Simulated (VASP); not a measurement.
# ZnWO4: cell size against the level of theory, part 3 of 4

Aim: relax ZnWO4 at several levels and hold each cell against experiment. The start is a cell from a database of measured crystal structures.

VASP 6.6.1, plane waves and PAW; the level of theory is named at each step.

So far. Step 2 (Relaxation with LDA): It ends with a largest force of 0.004 eV/Å and a pressure of 0.00 GPa. The volume lies -4.1 % from that of the database's start, which holds the thermal and zero-point expansion of its experiment. LDA is known to overbind. The conventional cell has a = 4.616, b = 5.652 and c = 4.887 Å. Step 3 (Relaxation with PBEsol): It ends at 10.95 Å³/atom, -1.2 % from the start, with 0.00 GPa left. The conventional cell has a = 4.669, b = 5.716 and c = 4.922 Å.

## Step 4: Relaxation with r2SCAN

This step: r2SCAN; plane waves and PAW (Zn, W, O) (VASP 6.6.1).

r2SCAN adds the kinetic-energy density, costs more than a GGA and is run with LASPH.

File INCAR:

```
SYSTEM = ZnWO4
PREC = Accurate
ENCUT = 560
EDIFF = 1E-06
NELM = 100
ISMEAR = -1
SIGMA = 0.05
LREAL = .FALSE.
ALGO = Normal
METAGGA = R2SCAN
LASPH = .TRUE.
NBANDS = 54
LORBIT = 11
LWAVE = .FALSE.
LCHARG = .FALSE.
KPAR = 8
IBRION = 2
NSW = 60
ISIF = 3
EDIFFG = -0.01
```

File POSCAR:

```
ZnWO4
1.0
    4.6986000000      0.0000000000      0.0000000000
    0.0000000000      5.7293000000      0.0000000000
   -0.0529884090      0.0000000000      4.9364156144
Zn W O
2 2 8
Direct
    0.5000000000      0.6840000000      0.2500000000
    0.5000000000      0.3160000000      0.7500000000
    0.0000000000      0.1825800000      0.2500000000
    0.0000000000      0.8174200000      0.7500000000
    0.2169000000      0.1051000000      0.9363000000
    0.7831000000      0.1051000000      0.5637000000
    0.7831000000      0.8949000000      0.0637000000
    0.2169000000      0.8949000000      0.4363000000
    0.2565000000      0.3777000000      0.3996000000
    0.7435000000      0.3777000000      0.1004000000
    0.7435000000      0.6223000000      0.6004000000
    0.2565000000      0.6223000000      0.8996000000
```

File KPOINTS:

```
Automatic mesh
0
Gamma
4 4 4
0 0 0
```

Potentials, in the order of the species: Zn, W and O (PBE family, release 64).

Started as:

```sh
mpirun -np 8 vasp_std
```

Output:

```text
[banner, memory and clock lines left out]
running    8 mpi-ranks, on    1 nodes
[...]
[... a notice as in an earlier step ...]

 [... a notice as in an earlier step ...]

 LDA part: xc-table for (None), standard interpolation
 POSCAR, INCAR and KPOINTS ok, starting setup
[...]
entering main loop
       N       E                     dE             d eps       ncg     rms          rms(c)
DAV:   1     0.904154954878E+03    0.90415E+03   -0.43263E+04  3240   0.199E+03
DAV:   2    -0.615138884914E+02   -0.96567E+03   -0.90739E+03  3408   0.534E+02
DAV:   3    -0.225074130595E+03   -0.16356E+03   -0.15953E+03  3538   0.211E+02
DAV:   4    -0.233155454683E+03   -0.80813E+01   -0.80032E+01  3848   0.516E+01
[...]
DAV:  17    -0.193713281603E+03    0.34335E-05   -0.13208E-06  1956   0.220E-02    0.264E-03
DAV:  18    -0.193713279427E+03    0.21763E-05   -0.12719E-06  1848   0.788E-03    0.853E-04
DAV:  19    -0.193713279624E+03   -0.19698E-06   -0.43552E-07  1806   0.951E-03
   1 F= -.19371328E+03 E0= -.19371328E+03  d E =-.193713E+03
[... from here on, the cycles between the ionic steps are left out ...]
   2 F= -.19367072E+03 E0= -.19367072E+03  d E =0.425586E-01
   3 F= -.19372052E+03 E0= -.19372052E+03  d E =-.723742E-02
   5 F= -.19372356E+03 E0= -.19372356E+03  d E =-.304310E-02
   7 F= -.19372609E+03 E0= -.19372609E+03  d E =-.252940E-02
   9 F= -.19372669E+03 E0= -.19372669E+03  d E =-.569804E-03
  11 F= -.19372701E+03 E0= -.19372701E+03  d E =-.279384E-03
  13 F= -.19372665E+03 E0= -.19372665E+03  d E =0.802350E-04
  15 F= -.19372774E+03 E0= -.19372774E+03  d E =-.256682E-03
  17 F= -.19372831E+03 E0= -.19372831E+03  d E =-.820793E-03
  19 F= -.19372886E+03 E0= -.19372886E+03  d E =-.549723E-03
  21 F= -.19372892E+03 E0= -.19372892E+03  d E =-.531544E-04
  23 F= -.19372897E+03 E0= -.19372897E+03  d E =-.391056E-04
  25 F= -.19372899E+03 E0= -.19372899E+03  d E =-.593963E-04
  27 F= -.19372905E+03 E0= -.19372905E+03  d E =-.599469E-05
  28 F= -.19372905E+03 E0= -.19372905E+03  d E =-.101200E-04
  29 F= -.19372906E+03 E0= -.19372906E+03  d E =-.949593E-05
 trial-energy change:   -0.000009  1 .order   -0.000019   -0.000024   -0.000013
 step:   1.0326(harm=  1.0326)  dis= 0.00079  next Energy=  -193.729079 (dE=-0.271E-04)
 reached required accuracy - stopping structural energy minimisation
```

The job ended after 21 min (8 MPI ranks of Intel Xeon Platinum 8488C (Sapphire Rapids), shared host; peak memory 3.6 GiB).

Parts of OUTCAR (step 4):

```text
  Total        0.0402761      0.0227423      0.0020156      0.0000000      0.0000000      0.0070192
  in kB        0.4902752      0.2768392      0.0245359      0.0000000      0.0000000      0.0854435
  external PRESSURE =       0.2638834 kB  Pullay stress =       0.0000000 kB

 POSITION                                       TOTAL-FORCE (eV/Angst)
 -----------------------------------------------------------------------------------
      2.32383      3.88316      1.23154         0.000000      0.001824      0.000000
      2.29877      1.84049      3.69215         0.000000     -0.001824      0.000000
     -0.01253      1.04240      1.23030         0.000000     -0.008640      0.000000
     -0.03759      4.68126      3.69091         0.000000      0.008640     -0.000000
      0.96772      0.60561      4.60429         0.000737      0.001195     -0.001969
      3.62982      0.60561      2.78000        -0.000737      0.001195      0.001969
      3.65488      5.11805      0.31939        -0.000737     -0.001195      0.001969
      0.99278      5.11805      2.14368         0.000737     -0.001195     -0.001969
      1.17779      2.15454      1.98078         0.003981      0.001382     -0.004992
      3.46987      2.15454      0.48230        -0.003981      0.001382      0.004992
      3.44481      3.56911      2.94291        -0.003981     -0.001382      0.004992
      1.15273      3.56911      4.44139         0.003981     -0.001382     -0.004992
 -----------------------------------------------------------------------------------
    total drift:                                0.000000     -0.000000      0.000000

  FREE ENERGIE OF THE ION-ELECTRON SYSTEM (eV)
  ---------------------------------------------------
  free  energy   TOTEN  =      -193.7290616441 eV

  energy  without entropy=     -193.7290616440  energy(sigma->0) =     -193.72906164

[... 2 parts as in an earlier step ...]

[... 2 further parts left out ...]
[key lines of the parts left out:]
E-fermi :   2.7216
```

Step by step (22 of 29):

```csv
step,energy less that of the first step (eV),largest force (eV/Å),pressure (GPa),volume (Å³)
1,0.0000,0.2334,-2.03,132.89
2,0.0426,1.0217,4.75,130.21
4,-0.0101,0.1872,0.49,131.44
5,-0.0103,0.1360,0.39,131.57
6,-0.0127,0.0812,0.19,131.43
8,-0.0128,0.0764,0.16,131.40
9,-0.0134,0.0793,0.17,131.50
10,-0.0135,0.1406,0.16,131.56
12,-0.0142,0.0677,-0.13,131.80
13,-0.0134,0.0658,-0.59,132.16
14,-0.0142,0.0413,-0.30,131.90
16,-0.0149,0.0575,0.02,131.72
17,-0.0150,0.0661,0.11,131.66
18,-0.0153,0.0481,0.14,131.64
20,-0.0156,0.0248,0.10,131.59
21,-0.0156,0.0122,0.01,131.61
22,-0.0156,0.0166,-0.05,131.63
24,-0.0158,0.0187,-0.01,131.62
25,-0.0157,0.0226,-0.02,131.61
26,-0.0158,0.0189,-0.01,131.62
28,-0.0158,0.0122,0.01,131.61
29,-0.0158,0.0086,0.03,131.62
```

```csv
cell as run,before,after,change
a (Å),4.699,4.673,-0.6 %
b (Å),5.729,5.724,-0.1 %
c (Å),4.937,4.921,-0.3 %
β (°),90.61,90.55,-0.1 %
volume (Å³/atom),11.07,10.97,-1.0 %
```

The atoms that moved most (Å, as changes of fractional coordinates times the final cell):

```csv
atom,dx,dy,dz,length
Zn1,0.000,-0.032,0.000,0.032
Zn2,0.000,0.032,0.000,0.032
O12,-0.001,0.007,0.014,0.015
O11,0.001,0.007,-0.014,0.015
O9,-0.001,-0.007,0.014,0.015
O10,0.001,-0.007,-0.014,0.015
O5,0.001,0.004,-0.004,0.006
O6,-0.001,0.004,0.004,0.006
```

The relaxed structure:

```cif
data_structure
_symmetry_space_group_name_H-M 'P 1'
_symmetry_Int_Tables_number 1
_cell_length_a 4.6727
_cell_length_b 5.7237
_cell_length_c 4.9215
_cell_angle_alpha 90.000
_cell_angle_beta 90.553
_cell_angle_gamma 90.000
_cell_volume 131.62
loop_
_atom_site_label
_atom_site_type_symbol
_atom_site_fract_x
_atom_site_fract_y
_atom_site_fract_z
_atom_site_occupancy
Zn1 Zn 0.50000 0.67844 0.25000 1
Zn2 Zn 0.50000 0.32156 0.75000 1
W3 W 0.00000 0.18212 0.25000 1
W4 W 0.00000 0.81788 0.75000 1
O5 O 0.21713 0.10581 0.93549 1
O6 O 0.78287 0.10581 0.56451 1
O7 O 0.78287 0.89419 0.06451 1
O8 O 0.21713 0.89419 0.43549 1
O9 O 0.25637 0.37643 0.40237 1
O10 O 0.74363 0.37643 0.09763 1
O11 O 0.74363 0.62357 0.59763 1
O12 O 0.25637 0.62357 0.90237 1
```

It ends at 10.97 Å³/atom, -1.0 % from the start, with 0.03 GPa left. The conventional cell has a = 4.673, b = 5.724 and c = 4.921 Å.

## Step 5: Relaxation with r2SCAN + rVV10

This step: r2SCAN with rVV10; plane waves and PAW (Zn, W, O) (VASP 6.6.1).

LUSE_VDW switches on a nonlocal correlation term for dispersion.

Edit INCAR of step 4 so:

```diff
@@ -10,2 +10,6 @@
 METAGGA = R2SCAN
+LUSE_VDW = .TRUE.
+IVDW_NL = 2
+BPARAM = 11.95
+CPARAM = 0.0093
 LASPH = .TRUE.
```

POSCAR is that of step 4.

KPOINTS is that of step 4.

Started as:

```sh
mpirun -np 8 vasp_std
```

Output:

```text
[banner, memory and clock lines left out]
running    8 mpi-ranks, on    1 nodes
[...]
[... a notice as in an earlier step ...]

|                                                                             |
|               ----> ADVICE to this user running VASP <----                  |
|                                                                             |
|     You have switched on vdW-DFT.                                           |
|     This routine was written and supplied by Jiri Klimes. We recommend      |
|     that you carefully read and cite the following publications:            |
|       J. Klimes, D.R. Bowler, A. Michelides                                 |
|          J. Phys.: Cond Matt. 22 022201 (2010)                              |
|       J. Klimes, D.R. Bowler, A. Michelides                                 |
|          Phys. Rev. B. 83, 195131 (2011)                                    |
|     and references therein.                                                 |
|                                                                             |

 [... a notice as in an earlier step ...]

 LDA part: xc-table for (None), standard interpolation
 POSCAR, INCAR and KPOINTS ok, starting setup
[...]
entering main loop
       N       E                     dE             d eps       ncg     rms          rms(c)
Total rVV10 correction in eV:      2.1590432    94.6855484
Total rVV10 correction in eV:      2.1590432    94.6855484
Total rVV10 correction in eV:      2.1590432    94.6855484
Total rVV10 correction in eV:      2.1590432    94.6855484
Total rVV10 correction in eV:      2.1590432    94.6855484
Total rVV10 correction in eV:      2.1590432    94.6855484
Total rVV10 correction in eV:      2.1590432    94.6855484
Total rVV10 correction in eV:      2.1590432    94.6855484
DAV:   1     0.904641315715E+03    0.90464E+03   -0.43239E+04  3240   0.199E+03
DAV:   2    -0.602691829466E+02   -0.96491E+03   -0.90611E+03  3414   0.534E+02
DAV:   3    -0.222694351196E+03   -0.16243E+03   -0.15840E+03  3554   0.211E+02
DAV:   4    -0.230665596180E+03   -0.79712E+01   -0.78954E+01  3856   0.513E+01
DAV:   5    -0.230794026279E+03   -0.12843E+00   -0.12810E+00  3810   0.656E+00    0.724E+01
Total rVV10 correction in eV:      2.2937072    94.6855457
Total rVV10 correction in eV:      2.2937072    94.6855457
Total rVV10 correction in eV:      2.2937072    94.6855457
Total rVV10 correction in eV:      2.2937072    94.6855457
Total rVV10 correction in eV:      2.2937072    94.6855457
Total rVV10 correction in eV:      2.2937072    94.6855457
Total rVV10 correction in eV:      2.2937072    94.6855457
Total rVV10 correction in eV:      2.2937072    94.6855457
DAV:   6    -0.190500759911E+03    0.40293E+02   -0.56513E+01  4794   0.717E+01    0.192E+01
[...]
Total rVV10 correction in eV:      2.3557202    94.6855464
Total rVV10 correction in eV:      2.3557202    94.6855464
Total rVV10 correction in eV:      2.3557202    94.6855464
Total rVV10 correction in eV:      2.3557202    94.6855464
DAV:  18    -0.191354352125E+03    0.18501E-05   -0.10994E-06  1860   0.689E-03    0.803E-04
Total rVV10 correction in eV:      2.3557206    94.6855464
Total rVV10 correction in eV:      2.3557206    94.6855464
Total rVV10 correction in eV:      2.3557206    94.6855464
Total rVV10 correction in eV:      2.3557206    94.6855464
Total rVV10 correction in eV:      2.3557206    94.6855464
Total rVV10 correction in eV:      2.3557206    94.6855464
Total rVV10 correction in eV:      2.3557206    94.6855464
Total rVV10 correction in eV:      2.3557206    94.6855464
DAV:  19    -0.191354351953E+03    0.17247E-06   -0.24522E-07  1812   0.593E-03
Total rVV10 correction in eV:      2.3557287    94.6855464
Total rVV10 correction in eV:      2.3557287    94.6855464
Total rVV10 correction in eV:      2.3557287    94.6855464
Total rVV10 correction in eV:      2.3557287    94.6855464
Total rVV10 correction in eV:      2.3557287    94.6855464
Total rVV10 correction in eV:      2.3557287    94.6855464
Total rVV10 correction in eV:      2.3557287    94.6855464
Total rVV10 correction in eV:      2.3557287    94.6855464
Total rVV10 correction in eV:      2.3557233    94.6855464
Total rVV10 correction in eV:      2.3557233    94.6855464
Total rVV10 correction in eV:      2.3557233    94.6855464
Total rVV10 correction in eV:      2.3557233    94.6855464
Total rVV10 correction in eV:      2.3557233    94.6855464
Total rVV10 correction in eV:      2.3557233    94.6855464
Total rVV10 correction in eV:      2.3557233    94.6855464
Total rVV10 correction in eV:      2.3557233    94.6855464
   1 F= -.19135435E+03 E0= -.19135435E+03  d E =-.191354E+03
[... from here on, the cycles between the ionic steps are left out ...]
   2 F= -.19129598E+03 E0= -.19129598E+03  d E =0.583756E-01
   3 F= -.19137192E+03 E0= -.19137192E+03  d E =-.175717E-01
   4 F= -.19137855E+03 E0= -.19137855E+03  d E =-.662799E-02
   5 F= -.19138033E+03 E0= -.19138033E+03  d E =-.840486E-02
   6 F= -.19138194E+03 E0= -.19138194E+03  d E =-.160938E-02
   7 F= -.19138405E+03 E0= -.19138405E+03  d E =-.372069E-02
   8 F= -.19138404E+03 E0= -.19138404E+03  d E =-.371441E-02
   9 F= -.19138508E+03 E0= -.19138508E+03  d E =-.103805E-02
  10 F= -.19138511E+03 E0= -.19138511E+03  d E =-.106325E-02
  11 F= -.19138564E+03 E0= -.19138564E+03  d E =-.534855E-03
  12 F= -.19138615E+03 E0= -.19138615E+03  d E =-.104496E-02
  13 F= -.19138644E+03 E0= -.19138644E+03  d E =-.289021E-03
  14 F= -.19138711E+03 E0= -.19138711E+03  d E =-.961306E-03
  15 F= -.19138747E+03 E0= -.19138747E+03  d E =-.131403E-02
  16 F= -.19138751E+03 E0= -.19138751E+03  d E =-.135469E-02
  17 F= -.19138764E+03 E0= -.19138764E+03  d E =-.132371E-03
  18 F= -.19138764E+03 E0= -.19138764E+03  d E =-.133884E-03
  19 F= -.19138774E+03 E0= -.19138774E+03  d E =-.981510E-04
  20 F= -.19138775E+03 E0= -.19138775E+03  d E =-.112990E-03
  21 F= -.19138777E+03 E0= -.19138777E+03  d E =-.132821E-03
  22 F= -.19138779E+03 E0= -.19138779E+03  d E =-.149773E-03
[...]
hard stop encountered!  aborting job ...
[...]
|     The electronic self-consistency was not achieved in the given           |
[...]
soft stop encountered!  aborting job ...
  23 F= -.19138780E+03 E0= -.19138780E+03  d E =-.651519E-10
 deleting file STOPCAR
```

It took 40 min on 8 MPI ranks; peak memory 5.5 GiB.

The run was stopped at its time limit, by a STOPCAR file.

By then 22 ionic steps had been finished.

More ranks or a longer limit would be the way on, or going on from the last geometry.

## Step 6: Relaxation with r2SCAN + D4

This step: r2SCAN with D4; plane waves and PAW (Zn, W, O) (VASP 6.6.1).

A dispersion term adds the long-range attraction that semilocal functionals lack. D4 lets the coefficients depend on atomic charges too.

Edit INCAR of step 5 so:

```diff
@@ -10,6 +10,7 @@
 METAGGA = R2SCAN
-LUSE_VDW = .TRUE.
-IVDW_NL = 2
-BPARAM = 11.95
-CPARAM = 0.0093
+IVDW = 13
+VDW_S6 = 1
+VDW_S8 = 0.6018749
+VDW_A1 = 0.51559235
+VDW_A2 = 5.77342911
 LASPH = .TRUE.
```

POSCAR is that of step 5.

KPOINTS is that of step 5.

Started as:

```sh
mpirun -np 8 vasp_std
```

Output:

```text
[... set-up lines as in an earlier step ...]
 entering main loop
       N       E                     dE             d eps       ncg     rms          rms(c)
[... 19 cycles as in an earlier step ...]
   1 F= -.19478757E+03 E0= -.19478757E+03  d E =-.194788E+03
[... from here on, the cycles between the ionic steps are left out ...]
   2 F= -.19471137E+03 E0= -.19471137E+03  d E =0.762087E-01
   3 F= -.19480438E+03 E0= -.19480438E+03  d E =-.168103E-01
   5 F= -.19481078E+03 E0= -.19481078E+03  d E =-.639266E-02
   7 F= -.19481450E+03 E0= -.19481450E+03  d E =-.372411E-02
   9 F= -.19481541E+03 E0= -.19481541E+03  d E =-.926959E-03
  11 F= -.19481592E+03 E0= -.19481592E+03  d E =-.495346E-03
  13 F= -.19481653E+03 E0= -.19481653E+03  d E =-.334341E-03
  15 F= -.19481684E+03 E0= -.19481684E+03  d E =-.642495E-03
  17 F= -.19481767E+03 E0= -.19481767E+03  d E =-.339773E-03
  19 F= -.19481788E+03 E0= -.19481788E+03  d E =-.548782E-03
  21 F= -.19481791E+03 E0= -.19481791E+03  d E =-.239812E-04
  23 F= -.19481794E+03 E0= -.19481794E+03  d E =-.260739E-04
  25 F= -.19481806E+03 E0= -.19481806E+03  d E =-.149574E-03
  27 F= -.19481807E+03 E0= -.19481807E+03  d E =-.163762E-03
  28 F= -.19481808E+03 E0= -.19481808E+03  d E =-.102636E-04
  29 F= -.19481808E+03 E0= -.19481808E+03  d E =-.966076E-05
[...]
reached required accuracy - stopping structural energy minimisation
```

Wall time 18 min (8 MPI ranks); peak memory 3.6 GiB.

Parts of OUTCAR (step 6):

```text
  Edisp (eV):   -1.09252

  Total       0.05120     0.04340    -0.00089     0.00000     0.00000     0.02014
  in kB       0.62811     0.53245    -0.01095     0.00000     0.00000     0.24703
  external pressure =        0.38 kB  Pullay stress =        0.00 kB

 POSITION                                       TOTAL-FORCE (eV/Angst)
 -----------------------------------------------------------------------------------
      2.31834      3.87024      1.23016        -0.000000     -0.009158     -0.000000
      2.29434      1.83455      3.68613        -0.000000      0.009158     -0.000000
     -0.01200      1.04109      1.22798        -0.000000     -0.008535     -0.000000
     -0.03599      4.66371      3.68395        -0.000000      0.008535     -0.000000
      0.97024      0.60240      4.59487        -0.001681      0.001238      0.001417
      3.61845      0.60240      2.77739         0.001681      0.001238     -0.001417
      3.64245      5.10240      0.32142         0.001681     -0.001238     -0.001417
      0.99423      5.10240      2.13891        -0.001681     -0.001238      0.001417
      1.17624      2.15304      1.97832         0.008005      0.001033     -0.000241
      3.46044      2.15304      0.48201        -0.008005      0.001033      0.000241
      3.43644      3.55175      2.93797        -0.008005     -0.001033      0.000241
      1.15225      3.55175      4.43429         0.008005     -0.001033     -0.000241
 -----------------------------------------------------------------------------------
    total drift:                               -0.000000      0.000000      0.000000

  FREE ENERGIE OF THE ION-ELECTRON SYSTEM (eV)
  ---------------------------------------------------
  free  energy   TOTEN  =      -194.8180842090 eV

  energy  without entropy=     -194.8180842090  energy(sigma->0) =     -194.81808421

[... 2 parts as in an earlier step ...]

[... 2 further parts left out ...]
[key lines of the parts left out:]
E-fermi :   2.8293
```

It ends at 10.88 Å³/atom, -1.7 % from the start, with 0.04 GPa left. The conventional cell has a = 4.661, b = 5.705 and c = 4.912 Å. Against plain r2SCAN, the dispersion term moves a by -0.3 %, b by -0.3 % and c by -0.2 %.

[end of part 3 of 4]

[Lines on the potential files, build, host, timing and source positions are cut from VASP's logs without a mark.]

[Logs are printed without paths, hosts, clocks, repeated set-up lines and the standing remarks that a program may print on its own settings, such as how far it seeks lower states.]

[Hosts, paths, dates, database ids (printed as entryN), source tags and the programs' standing remarks are cut or masked in the printed files.]

[A measured line is paired with the nearest computed mode of its activity, which favours agreement.]

[In band tables of VASP the shares of atoms and orbitals are scaled to a sum of 1 inside the atoms' spheres.]
